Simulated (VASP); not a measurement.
# BePd (Pm-3m) in VASP: a series of runs

The runs below take BePd through single point, relaxation of cell and atoms, with PBEsol.

Program: VASP 6.6.1. These are calculated values, not measurements. Logs are shortened: lines on timing, memory, paths and dates and some standing lists are left out, and cuts for length are marked.

## 1. The cell of the first run

It takes space group Pm-3m (No. 221, cubic). Conventional cell: a = 2.779 Å, b = 2.779 Å, c = 2.779 Å, α = 90.00°, β = 90.00°, γ = 90.00°. Within 3.2 Å of Be (site symmetry m-3m) lie 8 Pd at 2.41 Å and 6 Be at 2.78 Å. Within 3.2 Å of Pd (site symmetry m-3m) lie 8 Be at 2.41 Å and 6 Pd at 2.78 Å.

## 2. Single point, PBEsol

INCAR

```
ALGO = Normal
EDIFF = 1E-6
ENCUT = 520
GGA = PS
ISIF = 2
ISMEAR = -1
LASPH = True
LCHARG = False
LREAL = False
LWAVE = False
NBANDS = 13
NELM = 60
PREC = Accurate
SIGMA = 0.05
```

KPOINTS

```
k-points
0
Gamma
  16 16 16
```

POSCAR

```
BePd
1.0
    2.7792946709      0.0000000000      0.0000000000
    0.0000000000      2.7792946709      0.0000000000
    0.0000000000      0.0000000000      2.7792946709
Be Pd
1 1
Direct
    0.0000000000      0.0000000000      0.0000000000
    0.5000000000      0.5000000000      0.5000000000
```

Potentials or basis: VASP PAW PBE potentials, release 64 (Be, Pd).

Started as:

```console
$ cat potpaw_PBE.64/Be/POTCAR potpaw_PBE.64/Pd/POTCAR > POTCAR
$ mpirun -np 1 vasp_std > vasp.out
```

OUTCAR:

```text
EDIFF = 1E-6
   ENCUT = 520
   GGA = PS
   ISIF = 2
   ISMEAR = -1
   LASPH = True
   LREAL = False
   NELM = 60
   PREC = Accurate

 ion  position               nearest neighbor table
   1  0.000  0.000  0.000-   2 2.41   2 2.41   2 2.41   2 2.41   2 2.41   2 2.41   2 2.41   2 2.41

   2  0.500  0.500  0.500-   1 2.41   1 2.41   1 2.41   1 2.41   1 2.41   1 2.41   1 2.41   1 2.41

  LATTYP: Found a simple cubic cell.
 ALAT       =     2.7792946709

  Lattice vectors:

 A1 = (   2.7792946709,   0.0000000000,   0.0000000000)
 A2 = (   0.0000000000,   2.7792946709,   0.0000000000)
 A3 = (   0.0000000000,   0.0000000000,   2.7792946709)

Analysis of symmetry for initial positions (statically):
=====================================================================
 Subroutine PRICEL returns:
 Original cell was already a primitive cell.

 Routine SETGRP: Setting up the symmetry group for a
 simple cubic supercell.

 Subroutine GETGRP returns: Found 48 space group operations
 (whereof 48 operations were pure point group operations)
 out of a pool of 48 trial point group operations.

The static configuration has the point symmetry O_h .

Analysis of symmetry for dynamics (positions and initial velocities):
=====================================================================
 Subroutine PRICEL returns:
 Original cell was already a primitive cell.

 Routine SETGRP: Setting up the symmetry group for a
 simple cubic supercell.

 Subroutine GETGRP returns: Found 48 space group operations
 (whereof 48 operations were pure point group operations)
 out of a pool of 48 trial point group operations.

The dynamic configuration has the point symmetry O_h .

 Subroutine INISYM returns: Found 48 space group operations
 (whereof 48 operations are pure point group operations),
 and found     1 'primitive' translations

----------------------------------------------------------------------------------------

                                     Primitive cell

  volume of cell :      21.4686

  direct lattice vectors                    reciprocal lattice vectors
     2.779294671  0.000000000  0.000000000     0.359803518  0.000000000  0.000000000
     0.000000000  2.779294671  0.000000000     0.000000000  0.359803518  0.000000000
     0.000000000  0.000000000  2.779294671     0.000000000  0.000000000  0.359803518

  length of vectors
     2.779294671  2.779294671  2.779294671     0.359803518  0.359803518  0.359803518

  position of ions in fractional coordinates (direct lattice)
     0.000000000  0.000000000  0.000000000
     0.500000000  0.500000000  0.500000000

  ion indices of the primitive-cell ions
   primitive index   ion index
                 1           1
                 2           2

----------------------------------------------------------------------------------------

 KPOINTS: k-points

Automatic generation of k-mesh.
 Grid dimensions read from file:
 generate k-points for:   16   16   16

 Generating k-lattice:

  Cartesian coordinates                     Fractional coordinates (reciprocal lattice)
     0.022487720  0.000000000  0.000000000     0.062500000  0.000000000  0.000000000
     0.000000000  0.022487720  0.000000000     0.000000000  0.062500000  0.000000000
     0.000000000  0.000000000  0.022487720     0.000000000  0.000000000  0.062500000

  Length of vectors
     0.022487720  0.022487720  0.022487720

  Shift w.r.t. Gamma in fractional coordinates (k-lattice)
     0.000000000  0.000000000  0.000000000

 Subroutine IBZKPT returns following result:
 ===========================================

 Found    165 irreducible k-points:

 Following reciprocal coordinates:
            Coordinates               Weight
  0.000000  0.000000  0.000000      1.000000
  0.062500  0.000000  0.000000      6.000000
  0.125000  0.000000  0.000000      6.000000
  0.187500  0.000000  0.000000      6.000000
  0.250000  0.000000  0.000000      6.000000
  0.312500  0.000000  0.000000      6.000000
[... 16 lines left out ...]
  0.437500  0.125000  0.000000     24.000000
  0.500000  0.125000  0.000000     12.000000
 [... further k-points ...]
   k-points           NKPTS =    165   k-points in BZ     NKDIM =    165   number of bands    NBANDS=     13
   number of dos      NEDOS =    301   number of ions     NIONS =      2
   total plane-waves  NPLWV =  13824
   dimension x,y,z NGX =    24 NGY =   24 NGZ =   24
   dimension x,y,z NGXF=    48 NGYF=   48 NGZF=   48
   ions per type =               1   1
   NGX,Y,Z   is equivalent  to a cutoff of  14.36, 14.36, 14.36 a.u.
   NGXF,Y,Z  is equivalent  to a cutoff of  28.71, 28.71, 28.71 a.u.
 SYSTEM =  unknown system
   PREC   = accura    normal or accurate (medium, high low for compatibility)
   ISTART =      0    job   : 0-new  1-cont  2-samecut
   ICHARG =      2    charge: 1-file 2-atom 10-const
   ISPIN  =      1    spin polarized calculation?
   LNONCOLLINEAR =      F non collinear calculations
   LSORBIT =      F    spin-orbit coupling
   LASPH  =      T    aspherical Exc in radial PAW
   ENCUT  =  520.0 eV  38.22 Ry    6.18 a.u.   5.17  5.17  5.17*2*pi/ulx,y,z
   NELM   =     60;   NELMIN=  2; NELMDL= -5     # of ELM steps
   EDIFF  = 0.1E-05   stopping-criterion for ELM
   LREAL  =      F    real-space projection
   EDIFFG = 0.1E-04   stopping-criterion for IOM
   NSW    =      0    number of steps for IOM
   IBRION =     -1    ionic relax: 0-MD 1-quasi-New 2-CG
   NFREE  =      0    steps in history (QN), initial steepest desc. (CG)
   ISIF   =      2    stress and relaxation
   ISYM   =      2    0-nonsym 1-usesym 2-fastsym
   POTIM  = 0.5000    time-step for ionic-motion
   TEBEG  =    0.0;   TEEND  =   0.0 temperature during run
   PSTRESS=    0.0 pullay stress
   NELECT =      12.0000    total number of electrons
   NUPDOWN=      -1.0000    fix difference up-down
   EMIN   =  10.00;   EMAX   =-10.00  energy-range for DOS
   EFERMI =   0.00;   METHOD = LEGACY
   ISMEAR =    -1;   SIGMA  =   0.05  broadening in eV -4-tet -1-fermi 0-gaus
   EFERMI_NEDOS =   21; number of points for ismear=-14 and -15
   IALGO  =     38    algorithm
   IMIX   =      4    mixing-type and parameters
     AMIX     =   0.40;   BMIX     =  1.00
     AMIX_MAG =   1.60;   BMIX_MAG =  1.00
  volume/ion in A,a.u.               =      10.73        72.44
  Fermi-wavevector in a.u.,A,eV,Ry     =   1.348551  2.548392 24.743410  1.818589
  Thomas-Fermi vector in A             =   2.476210
   LORBIT       =      0    0 simple, 1 ext, 2 COOP (PROOUT), +10 PAW based schemes
   GGA     = PS    functional components
   LHFCALC =     F    Hartree Fock is set to
   AEXX    =    0.0000 exact exchange contribution
   IVDW    =     0    specifies the selected vdW correction
   LEPSILON=     F    determine dielectric tensor
   LRPA    =     F    only Hartree local field effects (RPA)
 non-spin polarized calculation
  energy-cutoff  :      520.00
  volume of cell :       21.47
 maximum number of plane-waves:       595
 NGX is ok and might be reduce to    24
   NGX = 11   NGY = 11   NGZ = 11

 number of electron      12.0000004 magnetization

 Free energy of the ion-electron system (eV)
  ---------------------------------------------------
  ext. energy  EPLUGINS =         0.00000000
  ---------------------------------------------------
  free energy    TOTEN  =       -11.20739738 eV

  energy without entropy =      -11.20071512  energy(sigma->0) =      -11.20405625

 E-fermi :  10.3469     XC(G=0): -12.6937

 val. band max:       10.3428807752   @ k =   0.5000   0.0625   0.0000
 cond. band min:      10.3472614589   @ k =   0.5000   0.3125   0.1250
 fundamental gap:      0.0043806837
 Fermi energy:        10.3468942833

 k-point     1 :       0.0000    0.0000    0.0000
  band No.  band energies     occupation
      1       0.3616      2.00000
      2       4.4546      2.00000
      3       4.4546      2.00000
      4       7.9288      2.00000
      5       7.9288      2.00000
      6       7.9288      2.00000
      7      15.7617      0.00000
      8      15.7617      0.00000
      9      15.7617      0.00000
     10      24.8855      0.00000
     11      24.8855      0.00000
     12      27.7846      0.00000
     13      34.0622      0.00000

 k-point     2 :       0.0625    0.0000    0.0000
  band No.  band energies     occupation
      1       0.4391      2.00000
      2       4.4729      2.00000
      3       4.4965      2.00000
      4       7.8475      2.00000
      5       7.8475      2.00000
      6       7.9345      2.00000
      7      15.4638      0.00000
      8      15.9133      0.00000
      9      15.9133      0.00000
     10      24.7416      0.00000
     11      25.1809      0.00000
     12      27.8273      0.00000
     13      33.9572      0.00000

 k-point     3 :       0.1250    0.0000    0.0000
  band No.  band energies     occupation
      1       0.6657      2.00000
      2       4.5253      2.00000
      3       4.6177      2.00000
      4       7.6279      2.00000
      5       7.6279      2.00000
      6       7.9507      2.00000
      7      14.7024      0.00000
      8      16.3439      0.00000
      9      16.3439      0.00000
     10      24.3464      0.00000
     11      25.8074      0.00000
     12      28.0580      0.00000
     13      33.0179      0.00000
[... 305 lines left out ...]
 k-point    23 :       0.4375    0.1250    0.0000
  band No.  band energies     occupation
      1       3.1935      2.00000
      2       4.8914      2.00000
      3       5.1642      2.00000
      4       6.4081      2.00000
      5       6.8510      2.00000
      6       7.8694      2.00000
      7      10.5441      0.03801
      8      18.9161      0.00000
      9      20.3395      0.00000
     10      22.5565      0.00000
     11      24.0004      0.00000
     12      26.3196      0.00000
     13      26.9508      0.00000

 k-point    24 :       0.5000    0.1250    0.0000
  band No.  band energies     occupation
      1       3.3670      2.00000
      2       4.8119      2.00000
      3       5.1671      2.00000
      4       6.3598      2.00000
      5       6.9406      2.00000
      6       7.8776      2.00000
      7      10.3233      1.23123
      8      19.1774      0.00000
      9      20.5940      0.00000
     10      22.4588      0.00000
     11      23.6851      0.00000
     12      25.9768      0.00000
     13      26.8714      0.00000

 [... further k-points ...]

------------------------ aborting loop because EDIFF is reached ----------------------------------------

  FORCE on cell =-STRESS in cart. coord.  units (eV):
  Direction    XX          YY          ZZ          XY          YZ          ZX
  --------------------------------------------------------------------------------------
  -------------------------------------------------------------------------------------
  Total        0.5485959      0.5485959      0.5485959      0.0000000      0.0000000      0.0000000
  in kB       40.9410836     40.9410836     40.9410836      0.0000000      0.0000000      0.0000000
  external PRESSURE =      40.9410836 kB  Pullay stress =       0.0000000 kB

 VOLUME and BASIS-vectors are now :
 -----------------------------------------------------------------------------
  energy-cutoff  :      520.00
  volume of cell :       21.47
      direct lattice vectors                 reciprocal lattice vectors
     2.779294671  0.000000000  0.000000000     0.359803518  0.000000000  0.000000000
     0.000000000  2.779294671  0.000000000     0.000000000  0.359803518  0.000000000
     0.000000000  0.000000000  2.779294671     0.000000000  0.000000000  0.359803518

 POSITION                                       TOTAL-FORCE (eV/Angst)
 -----------------------------------------------------------------------------------
      0.00000      0.00000      0.00000         0.000000      0.000000      0.000000
      1.38965      1.38965      1.38965         0.000000      0.000000      0.000000
 -----------------------------------------------------------------------------------
    total drift:                                0.000000     -0.000000     -0.000000

  FREE ENERGIE OF THE ION-ELECTRON SYSTEM (eV)
  ---------------------------------------------------
  free  energy   TOTEN  =       -11.2073973756 eV

  energy  without entropy=      -11.2007151199  energy(sigma->0) =      -11.20405625
```

It took 15 s on 1 thread of Intel Xeon Platinum 8559C (Emerald Rapids), shared host; peak memory 0.17 GiB.

What came out:

| Property | Result |
| --- | --- |
| Free energy | -11.2074 eV |
| Pressure | 4.1 GPa |
| Band gap on the k mesh | zero (bands 6 and 7 overlap by 6.23 eV) |

Levels at points of the mesh, in eV from the Fermi level:
```csv
k point,band 3,band 4,band 5,band 6,band 7,band 8,band 9,band 10
"(0.00, 0.00, 0.00)",-5.89,-2.42,-2.42,-2.42,5.41,5.41,5.41,14.54
"(0.50, 0.00, 0.00)",-4.84,-4.06,-4.06,-2.27,0.00,10.47,10.47,11.40
"(0.50, 0.50, 0.00)",-3.50,-3.50,-2.01,-2.01,-1.32,5.67,6.34,8.91
"(0.50, 0.50, 0.50)",-6.71,-1.24,-1.24,4.91,5.64,5.64,5.64,6.93
```

Caveat: the cell stands under pressure; the PAW data sets were made with another functional, which shifts forces and pressure a little.

## 3. Single point, PBEsol

This run uses another cell than the first one, of 10.89 Å³/atom.

INCAR

```
SYSTEM = BePd
PREC = Accurate ; ENCUT = 520
EDIFF = 1E-6 ; ISMEAR = -1
SIGMA = 0.05 ; LREAL = .FALSE.
LASPH = .TRUE. ; NELM = 60
ALGO = Normal ; ISIF = 2
LWAVE = .FALSE. ; LCHARG = .FALSE.
GGA = PS ; NBANDS = 13
```

KPOINTS

```
Automatic mesh
0
G
  16 16 16
  0 0 0
```

POSCAR

```
BePd
1.0
    2.7929819911      0.0000000000      0.0000000000
    0.0000000000      2.7929819911      0.0000000000
    0.0000000000      0.0000000000      2.7929819911
Be Pd
1 1
Direct
    0.0000000000      0.0000000000      0.0000000000
    0.5000000000      0.5000000000      0.5000000000
```

Potentials or basis: VASP PAW PBE potentials, release 64 (Be, Pd).

Started as:

```console
$ cat potpaw_PBE.64/Be/POTCAR potpaw_PBE.64/Pd/POTCAR > POTCAR
$ mpirun -np 1 vasp_std > vasp.out
```

It took 15 s on 1 thread of Intel Xeon Platinum 8559C (Emerald Rapids), shared host; peak memory 0.17 GiB.

The run converged. Its results:

```yaml
Free_energy: -11.2127 eV
Pressure: 1.1 GPa
Band_gap_on_the_k_mesh: zero (bands 6 and 7 overlap by 6.16 eV)
```

Levels at points of the mesh, in eV from the Fermi level:
| k point | band 3 | band 4 | band 5 | band 6 | band 7 | band 8 | band 9 | band 10 |
| --- | --- | --- | --- | --- | --- | --- | --- | --- |
| (0.00, 0.00, 0.00) | -5.77 | -2.38 | -2.38 | -2.38 | 5.40 | 5.40 | 5.40 | 14.43 |
| (0.50, 0.00, 0.00) | -4.79 | -3.99 | -3.99 | -2.23 | -0.01 | 10.37 | 10.37 | 11.40 |
| (0.50, 0.50, 0.00) | -3.44 | -3.44 | -1.95 | -1.95 | -1.31 | 5.57 | 6.22 | 8.87 |
| (0.50, 0.50, 0.50) | -6.58 | -1.23 | -1.23 | 4.85 | 5.61 | 5.61 | 5.61 | 6.85 |

Caveat: the PAW data sets were made with another functional, which shifts forces and pressure a little.

[end of part 1 of 2]
